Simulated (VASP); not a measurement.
# CaH2S2 in VASP: single point with PBE

Aim: the single point of CaH2S2 with PBE.

Program: VASP 6.6.1. These are calculated values, not measurements. Logs are shortened: lines on timing, memory, paths and dates and some standing lists are left out, and cuts for length are marked.

**1. The cell of the first run**

The cell holds a slab with vacuum, 5 atoms: a = 4.589 Å, b = 4.589 Å, c = 30.666 Å, α = 90.00°, β = 90.00°, γ = 60.00°.

**2. Single point, PBE (biaxial strain)**

INCAR

```
SYSTEM = CaH2S2
ALGO = Normal ; DIPOL = 0.5 0.5 0.313
EDIFF = 1E-7 ; ENCUT = 520
GGA = PE ; IDIPOL = 3
ISIF = 2 ; ISMEAR = 0
LASPH = .TRUE. ; LCHARG = .FALSE.
LDIPOL = .TRUE. ; LREAL = .FALSE.
LWAVE = .FALSE. ; NBANDS = 20
NELM = 100 ; PREC = Accurate
SIGMA = 0.01
```

KPOINTS

```
k-points
0
G
  7 7 1
  0 0 0
```

POSCAR

```
CaH2S2
1.0
    4.5885332998      0.0000000000      0.0000000000
    2.2942666499      3.9737864038      0.0000000000
    0.0000000000      0.0000000000     30.6658212310
Ca S H
1 2 2
Direct
    0.6666666667      0.6666666667      0.3324054788
    0.0000000000      0.0000000000      0.2876540119
    0.3333333333      0.3333333333      0.3719294604
    0.0000000000      0.0000000000      0.2436322351
    0.3333333333      0.3333333333      0.3273858609
```

Potentials or basis: VASP PAW PBE potentials, release 64 (Ca_sv, S, H).

Command:

```
$ cat potpaw_PBE.64/Ca_sv/POTCAR potpaw_PBE.64/S/POTCAR potpaw_PBE.64/H/POTCAR > POTCAR
$ mpirun -np 1 vasp_std > vasp.out
```

OUTCAR:

```text
SYSTEM = CaH2S2
   EDIFF = 1E-7
   ENCUT = 520
   GGA = PE
   ISIF = 2
   ISMEAR = 0
   LASPH = .TRUE.
   LREAL = .FALSE.
   NELM = 100
   PREC = Accurate

 ion  position               nearest neighbor table
   1  0.667  0.667  0.332-   3 2.91   3 2.91   3 2.91   2 2.98   2 2.98   2 2.98
   2  0.000  0.000  0.288-   4 1.35   1 2.98   1 2.98   1 2.98
   3  0.333  0.333  0.372-   5 1.37   1 2.91   1 2.91   1 2.91
   4  0.000  0.000  0.244-   2 1.35
   5  0.333  0.333  0.327-   3 1.37

  LATTYP: Found a hexagonal cell.
 ALAT       =     4.5885332999
 C/A-ratio  =     6.6831423523

  Lattice vectors:

 A1 = (  -2.2942666499,  -3.9737864038,   0.0000000000)
 A2 = (   4.5885332998,   0.0000000000,   0.0000000000)
 A3 = (   0.0000000000,   0.0000000000,  30.6658212310)

Analysis of symmetry for initial positions (statically):
=====================================================================
 Subroutine PRICEL returns:
 Original cell was already a primitive cell.

 Routine SETGRP: Setting up the symmetry group for a
 hexagonal supercell.

 Subroutine GETGRP returns: Found  6 space group operations
 (whereof  6 operations were pure point group operations)
 out of a pool of 24 trial point group operations.

The static configuration has the point symmetry C_3v.

Analysis of symmetry for dynamics (positions and initial velocities):
=====================================================================
 Subroutine PRICEL returns:
 Original cell was already a primitive cell.

 Routine SETGRP: Setting up the symmetry group for a
 hexagonal supercell.

 Subroutine GETGRP returns: Found  6 space group operations
 (whereof  6 operations were pure point group operations)
 out of a pool of 24 trial point group operations.

The dynamic configuration has the point symmetry C_3v.

 Subroutine INISYM returns: Found  6 space group operations
 (whereof  6 operations are pure point group operations),
 and found     1 'primitive' translations

----------------------------------------------------------------------------------------

                                     Primitive cell

  volume of cell :     559.1560

  direct lattice vectors                    reciprocal lattice vectors
     4.588533300  0.000000000  0.000000000     0.217934563 -0.125824579  0.000000000
     2.294266650  3.973786404  0.000000000     0.000000000  0.251649157  0.000000000
     0.000000000  0.000000000 30.665821231     0.000000000  0.000000000  0.032609595

  length of vectors
     4.588533300  4.588533300 30.665821231     0.251649157  0.251649157  0.032609595

  position of ions in fractional coordinates (direct lattice)
[... 80 lines left out ...]
   NUPDOWN=      -1.0000    fix difference up-down
   EMIN   =  10.00;   EMAX   =-10.00  energy-range for DOS
   EFERMI =   0.00;   METHOD = LEGACY
   ISMEAR =     0;   SIGMA  =   0.01  broadening in eV -4-tet -1-fermi 0-gaus
   EFERMI_NEDOS =   21; number of points for ismear=-14 and -15
   IALGO  =     38    algorithm
   IMIX   =      4    mixing-type and parameters
     AMIX     =   0.40;   BMIX     =  1.00
     AMIX_MAG =   1.60;   BMIX_MAG =  1.00
  volume/ion in A,a.u.               =     111.83       754.67
  Fermi-wavevector in a.u.,A,eV,Ry     =   0.573193  1.083178  4.470198  0.328550
  Thomas-Fermi vector in A             =   1.614375
   LORBIT       =      0    0 simple, 1 ext, 2 COOP (PROOUT), +10 PAW based schemes
   GGA     = PE    functional components
   LHFCALC =     F    Hartree Fock is set to
   AEXX    =    0.0000 exact exchange contribution
   IVDW    =     0    specifies the selected vdW correction
   LEPSILON=     F    determine dielectric tensor
   LRPA    =     F    only Hartree local field effects (RPA)
 non-spin polarized calculation
 Gauss-broadening in eV      SIGMA  =   0.01
  energy-cutoff  :      520.00
  volume of cell :      559.16
 maximum number of plane-waves:     15157
 NGX is ok and might be reduce to    36
   NGX = 17   NGY = 17   NGZ =115

 number of electron      24.0000004 magnetization

 dipolmoment           0.000000      0.000000      0.082657 electrons x Angstroem

 Free energy of the ion-electron system (eV)
  ---------------------------------------------------
  ext. energy  EPLUGINS =         0.00000000
  ---------------------------------------------------
  free energy    TOTEN  =       -21.15928036 eV

  energy without entropy =      -21.15928036  energy(sigma->0) =      -21.15928036

 E-fermi :  -4.5846     XC(G=0):  -1.7242

 val. band max:       -4.6510069245   @ k =   0.0000   0.0000   0.0000
 cond. band min:      -0.7542266706   @ k =   0.0000   0.0000   0.0000
 fundamental gap:      3.8967802539
 Fermi energy:        -4.5845700754

 k-point     1 :       0.0000    0.0000    0.0000
  band No.  band energies     occupation
      1     -44.2893      2.00000
      2     -25.3060      2.00000
      3     -25.2695      2.00000
      4     -25.2695      2.00000
      5     -16.6141      2.00000
      6     -15.9409      2.00000
[... 173 lines left out ...]
     19       2.1683      0.00000
     20       2.4634      0.00000

------------------------ aborting loop because EDIFF is reached ----------------------------------------

 vacuum level on the upper side and lower side of the slab       (xc-potential included)         0.397        -0.410

  FORCE on cell =-STRESS in cart. coord.  units (eV):
  Direction    XX          YY          ZZ          XY          YZ          ZX
  --------------------------------------------------------------------------------------
  -------------------------------------------------------------------------------------
  Total       -0.9186520     -0.9186520     -0.5727583      0.0000000      0.0000000     -0.0000000
  in kB       -2.6322590     -2.6322590     -1.6411526      0.0000000      0.0000000     -0.0000000
  external PRESSURE =      -2.3018902 kB  Pullay stress =       0.0000000 kB

 VOLUME and BASIS-vectors are now :
 -----------------------------------------------------------------------------
  energy-cutoff  :      520.00
  volume of cell :      559.16
      direct lattice vectors                 reciprocal lattice vectors
     4.588533300  0.000000000  0.000000000     0.217934563 -0.125824579  0.000000000
     2.294266650  3.973786404  0.000000000     0.000000000  0.251649157  0.000000000
     0.000000000  0.000000000 30.665821231     0.000000000  0.000000000  0.032609595

 POSITION                                       TOTAL-FORCE (eV/Angst)
 -----------------------------------------------------------------------------------
      4.58853      2.64919     10.19349        -0.000000      0.000000     -0.014580
      0.00000      0.00000      8.82115         0.000000      0.000000      0.063966
      2.29427      1.32460     11.40552        -0.000000     -0.000000     -0.203498
      0.00000      0.00000      7.47118         0.000000      0.000000      0.067074
      2.29427      1.32460     10.03956         0.000000      0.000000      0.087037
 -----------------------------------------------------------------------------------
    total drift:                                0.000000      0.000000      0.000024

  FREE ENERGIE OF THE ION-ELECTRON SYSTEM (eV)
  ---------------------------------------------------
  free  energy   TOTEN  =       -21.1592803588 eV

  energy  without entropy=      -21.1592803588  energy(sigma->0) =      -21.15928036

 vacuum level on the upper side and lower side of the slab         1.494         0.673
```

OSZICAR:

```text
N       E                     dE             d eps       ncg     rms          rms(c)
DAV:   1     0.131927588635E+03    0.13193E+03   -0.90045E+03   408   0.800E+02
DAV:   2     0.227901654994E+00   -0.13170E+03   -0.12920E+03   444   0.175E+02
DAV:   3    -0.208264205075E+02   -0.21054E+02   -0.20975E+02   456   0.586E+01
[... 22 lines left out ...]
DAV:  26    -0.211592793284E+02   -0.18790E-05   -0.35141E-08   364   0.930E-04    0.581E-04
DAV:  27    -0.211592799266E+02   -0.59824E-06   -0.63287E-09   380   0.410E-04    0.465E-04
DAV:  28    -0.211592800788E+02   -0.15215E-06    0.59052E-10   384   0.189E-04    0.200E-04
DAV:  29    -0.211592802928E+02   -0.21400E-06    0.70981E-10   300   0.139E-04    0.361E-04
DAV:  30    -0.211592803588E+02   -0.66035E-07    0.12742E-09   328   0.103E-04
   1 F= -.21159280E+02 E0= -.21159280E+02  d E =-.155991E-22
```

It took 4.1 min on 1 thread of Intel Xeon Platinum 8259CL at 2.50GHz (Skylake/Cascade Lake), shared host; peak memory 0.66 GiB.

Results:

| Item | Value |
| --- | --- |
| Free energy | -21.1593 eV |
| Largest force | 0.203 eV/Å |
| Band gap on the k mesh | 3.90 eV, direct |

Forces on the atoms (eV/Å):
```
Ca   0.000  0.000 -0.015
S    0.000  0.000  0.064
S    0.000  0.000 -0.203
H    0.000  0.000  0.067
H    0.000  0.000  0.087
```
